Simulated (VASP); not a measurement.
# YSc (P-6m2) in VASP: single point with PBEsol+D4

Aim: the single point of YSc with PBEsol+D4.

All numbers are computed with VASP 6.6.1; they aren't measurements. Logs are shortened: lines on timing, memory, paths and dates and some standing lists are left out, and cuts for length are marked.

## 1. The cell of the first run

Symmetry: P-6m2, No. 187, hexagonal system. Conventional cell: a = 3.520 Å, b = 3.520 Å, c = 5.404 Å, α = 90.00°, β = 90.00°, γ = 120.00°. Y (site symmetry -6m2) has 6 Sc at 3.38 Å and 6 Y at 3.52 Å within 4.4 Å. Within 4.4 Å of Sc (site symmetry -6m2) lie 6 Y at 3.38 Å and 6 Sc at 3.52 Å.

## 2. Single point, PBEsol+D4

File INCAR:

```
SYSTEM = YSc
PREC = Accurate ; ENCUT = 520
EDIFF = 1E-6 ; ISMEAR = 0
SIGMA = 0.2 ; LREAL = .False.
LASPH = .True. ; NELM = 80
ALGO = Normal ; ISIF = 2
LWAVE = .False. ; LCHARG = .True.
GGA = PS ; IVDW = 13
LELF = .True. ; LVHAR = .True.
NBANDS = 18
```

File KPOINTS:

```
Automatic mesh
0
Gamma
  4 4 3
  0 0 0
```

File POSCAR:

```
YSc
1.0
    3.5201658300      0.0000000000      0.0000000000
   -1.7600829100      3.0485530300      0.0000000000
    0.0000000000      0.0000000000      5.4041162200
Y Sc
1 1
Direct
    0.0000000000      0.0000000000      0.0000000000
    0.3333333300      0.6666666700      0.5000000000
```

Potentials or basis: VASP PAW PBE potentials, release 64 (Y_sv, Sc_sv).

Launch:

```console
$ cat potpaw_PBE.64/Y_sv/POTCAR potpaw_PBE.64/Sc_sv/POTCAR > POTCAR
$ mpirun -np 1 vasp_std > vasp.out
```

OUTCAR:

```text
SYSTEM = YSc
   PREC = Accurate
   ENCUT = 520
   EDIFF = 1E-6
   ISMEAR = 0
   LREAL = .False.
   LASPH = .True.
   NELM = 80
   ISIF = 2
   GGA = PS
   IVDW = 13

 ion  position               nearest neighbor table
   1  0.000  0.000  0.000-   2 3.38   2 3.38   2 3.38   2 3.38   2 3.38   2 3.38
   2  0.333  0.667  0.500-   1 3.38   1 3.38   1 3.38   1 3.38   1 3.38   1 3.38

  LATTYP: Found a hexagonal cell.
 ALAT       =     3.5201658300
 C/A-ratio  =     1.5351879658

  Lattice vectors:

 A1 = (   3.5201658300,   0.0000000000,   0.0000000000)
 A2 = (  -1.7600829100,   3.0485530300,   0.0000000000)
 A3 = (   0.0000000000,   0.0000000000,   5.4041162200)

Analysis of symmetry for initial positions (statically):
=====================================================================
 Subroutine PRICEL returns:
 Original cell was already a primitive cell.

 Routine SETGRP: Setting up the symmetry group for a
 hexagonal supercell.

 Subroutine GETGRP returns: Found 12 space group operations
 (whereof 12 operations were pure point group operations)
 out of a pool of 24 trial point group operations.

The static configuration has the point symmetry D_3h.

Analysis of symmetry for dynamics (positions and initial velocities):
=====================================================================
 Subroutine PRICEL returns:
 Original cell was already a primitive cell.

 Routine SETGRP: Setting up the symmetry group for a
 hexagonal supercell.

 Subroutine GETGRP returns: Found 12 space group operations
 (whereof 12 operations were pure point group operations)
 out of a pool of 24 trial point group operations.

The dynamic configuration has the point symmetry D_3h.

 Subroutine INISYM returns: Found 12 space group operations
 (whereof 12 operations are pure point group operations),
 and found     1 'primitive' translations

----------------------------------------------------------------------------------------

                                     Primitive cell

  volume of cell :      57.9938

  direct lattice vectors                    reciprocal lattice vectors
     3.520165830  0.000000000  0.000000000     0.284077526  0.164012236  0.000000000
    -1.760082910  3.048553030  0.000000000     0.000000000  0.328024473  0.000000000
     0.000000000  0.000000000  5.404116220     0.000000000  0.000000000  0.185044133

  length of vectors
     3.520165830  3.520165824  5.404116220     0.328024472  0.328024473  0.185044133

[... 61 lines left out ...]
   ENCUT  =  520.0 eV  38.22 Ry    6.18 a.u.   6.55  6.55 10.05*2*pi/ulx,y,z
   NELM   =     80;   NELMIN=  2; NELMDL= -5     # of ELM steps
   EDIFF  = 0.1E-05   stopping-criterion for ELM
   LREAL  =      F    real-space projection
   EDIFFG = 0.1E-04   stopping-criterion for IOM
   NSW    =      0    number of steps for IOM
   IBRION =     -1    ionic relax: 0-MD 1-quasi-New 2-CG
   NFREE  =      0    steps in history (QN), initial steepest desc. (CG)
   ISIF   =      2    stress and relaxation
   ISYM   =      2    0-nonsym 1-usesym 2-fastsym
   POTIM  = 0.5000    time-step for ionic-motion
   TEBEG  =    0.0;   TEEND  =   0.0 temperature during run
   PSTRESS=    0.0 pullay stress
   NELECT =      22.0000    total number of electrons
   NUPDOWN=      -1.0000    fix difference up-down
   EMIN   =  10.00;   EMAX   =-10.00  energy-range for DOS
   EFERMI =   0.00;   METHOD = LEGACY
   ISMEAR =     0;   SIGMA  =   0.20  broadening in eV -4-tet -1-fermi 0-gaus
   EFERMI_NEDOS =   21; number of points for ismear=-14 and -15
   IALGO  =     38    algorithm
   IMIX   =      4    mixing-type and parameters
     AMIX     =   0.40;   BMIX     =  1.00
     AMIX_MAG =   1.60;   BMIX_MAG =  1.00
  volume/ion in A,a.u.               =      29.00       195.68
  Fermi-wavevector in a.u.,A,eV,Ry     =   1.185101  2.239515 19.108884  1.404463
  Thomas-Fermi vector in A             =   2.321301
   LORBIT       =      0    0 simple, 1 ext, 2 COOP (PROOUT), +10 PAW based schemes
   GGA     = PS    functional components
   LHFCALC =     F    Hartree Fock is set to
   AEXX    =    0.0000 exact exchange contribution
   IVDW    =    13    specifies the selected vdW correction
   LEPSILON=     F    determine dielectric tensor
   LRPA    =     F    only Hartree local field effects (RPA)
 non-spin polarized calculation
 Gauss-broadening in eV      SIGMA  =   0.20
  energy-cutoff  :      520.00
  volume of cell :       57.99
 maximum number of plane-waves:      1598
 NGX is ok and might be reduce to    28
   NGX = 13   NGY = 13   NGZ = 21

 number of electron      22.0000002 magnetization

 Free energy of the ion-electron system (eV)
  ---------------------------------------------------
  ext. energy  EPLUGINS =         0.00000000
  ---------------------------------------------------
  free energy    TOTEN  =       -13.31440030 eV

  energy without entropy =      -13.20741051  energy(sigma->0) =      -13.26090540

 E-fermi :   3.0919     XC(G=0):  -9.6952

 val. band max:        3.0527631989   @ k =   0.2500   0.0000   0.0000
 cond. band min:       3.1027013923   @ k =   0.2500   0.0000   0.3333
 fundamental gap:      0.0499381935
 Fermi energy:         3.0919180903

 k-point     1 :       0.0000    0.0000    0.0000
  band No.  band energies     occupation
      1     -46.3854      2.00000
      2     -39.2115      2.00000
      3     -25.1222      2.00000
      4     -25.0069      2.00000
      5     -25.0069      2.00000
      6     -19.2624      2.00000
[... 145 lines left out ...]
      5     -25.0684      2.00000
      6     -19.3879      2.00000
[... 10 lines left out ...]
     17       6.6314      0.00000
     18       7.0430      0.00000

------------------------ aborting loop because EDIFF is reached ----------------------------------------

  DFT-D4 for vdW energy calculation

  Edisp (eV):   -0.27979

  FORCE on cell =-STRESS in cart. coord.  units (eV):
  Direction    XX          YY          ZZ          XY          YZ          ZX
  --------------------------------------------------------------------------------------
  -------------------------------------------------------------------------------------
  Total      -1.13270    -1.13270    -0.74317    -0.00000     0.00000     0.00000
  in kB     -31.29281   -31.29281   -20.53132    -0.00000     0.00000     0.00000
  external pressure =      -27.71 kB  Pullay stress =        0.00 kB

 VOLUME and BASIS-vectors are now :
 -----------------------------------------------------------------------------
  energy-cutoff  :      520.00
  volume of cell :       57.99
      direct lattice vectors                 reciprocal lattice vectors
     3.520165830  0.000000000  0.000000000     0.284077526  0.164012236  0.000000000
    -1.760082910  3.048553030  0.000000000     0.000000000  0.328024473  0.000000000
     0.000000000  0.000000000  5.404116220     0.000000000  0.000000000  0.185044133

 POSITION                                       TOTAL-FORCE (eV/Angst)
 -----------------------------------------------------------------------------------
      0.00000      0.00000      0.00000         0.000000     -0.000000      0.000000
     -0.00000      2.03237      2.70206        -0.000000      0.000000      0.000000
 -----------------------------------------------------------------------------------
    total drift:                                0.000020     -0.000012     -0.000000

  FREE ENERGIE OF THE ION-ELECTRON SYSTEM (eV)
  ---------------------------------------------------
  free  energy   TOTEN  =       -13.5941952837 eV

  energy  without entropy=      -13.4872054926  energy(sigma->0) =      -13.54070039
```

OSZICAR:

```text
N       E                     dE             d eps       ncg     rms          rms(c)
DAV:   1     0.210009960798E+03    0.21001E+03   -0.11319E+04   288   0.124E+03
DAV:   2    -0.285706369024E+01   -0.21287E+03   -0.21009E+03   288   0.380E+02
DAV:   3    -0.141239160368E+02   -0.11267E+02   -0.11104E+02   436   0.852E+01
DAV:   4    -0.145794551047E+02   -0.45554E+00   -0.45504E+00   478   0.156E+01
DAV:   5    -0.145898092174E+02   -0.10354E-01   -0.10349E-01   432   0.186E+00    0.304E+01
DAV:   6    -0.136435010655E+02    0.94631E+00   -0.76602E+00   424   0.170E+01    0.107E+01
DAV:   7    -0.136044426682E+02    0.39058E-01   -0.68199E+00   430   0.851E+00    0.132E+01
DAV:   8    -0.133202183368E+02    0.28422E+00   -0.19145E+00   432   0.764E+00    0.212E+00
DAV:   9    -0.133256894660E+02   -0.54711E-02   -0.16482E-01   424   0.360E+00    0.686E-01
DAV:  10    -0.133145713916E+02    0.11118E-01   -0.91626E-02   438   0.167E+00    0.189E-01
DAV:  11    -0.133144826216E+02    0.88770E-04   -0.47270E-03   486   0.334E-01    0.970E-02
DAV:  12    -0.133144281590E+02    0.54463E-04   -0.15070E-03   430   0.178E-01    0.514E-02
DAV:  13    -0.133144006004E+02    0.27559E-04   -0.27473E-04   436   0.901E-02    0.592E-03
DAV:  14    -0.133144002997E+02    0.30069E-06   -0.43617E-06   342   0.166E-02
   1 F= -.13594195E+02 E0= -.13540700E+02  d E =-.106990E+00
```

It took 25 s on 1 thread of AMD EPYC 7R13, shared host; peak memory 0.16 GiB.

What came out:

| Quantity | Value |
| --- | --- |
| Free energy | -13.5942 eV |
| Pressure | -2.8 GPa |
| Band gap on the k mesh | zero (band 11 reaches 4.02 eV, above the bottom of band 12 at 2.77 eV) |
| Dispersion energy per atom | -0.140 eV |

Stress tensor (GPa, compression positive):
```
-3.13  0.00  0.00
 0.00 -3.13  0.00
 0.00  0.00 -2.05
```

Caveat: the k points lie up to 0.52 Å⁻¹ apart; the PAW data sets were made with another functional, which shifts forces and pressure a little; pairwise dispersion overbinds metals, which lowers pressure and volume.
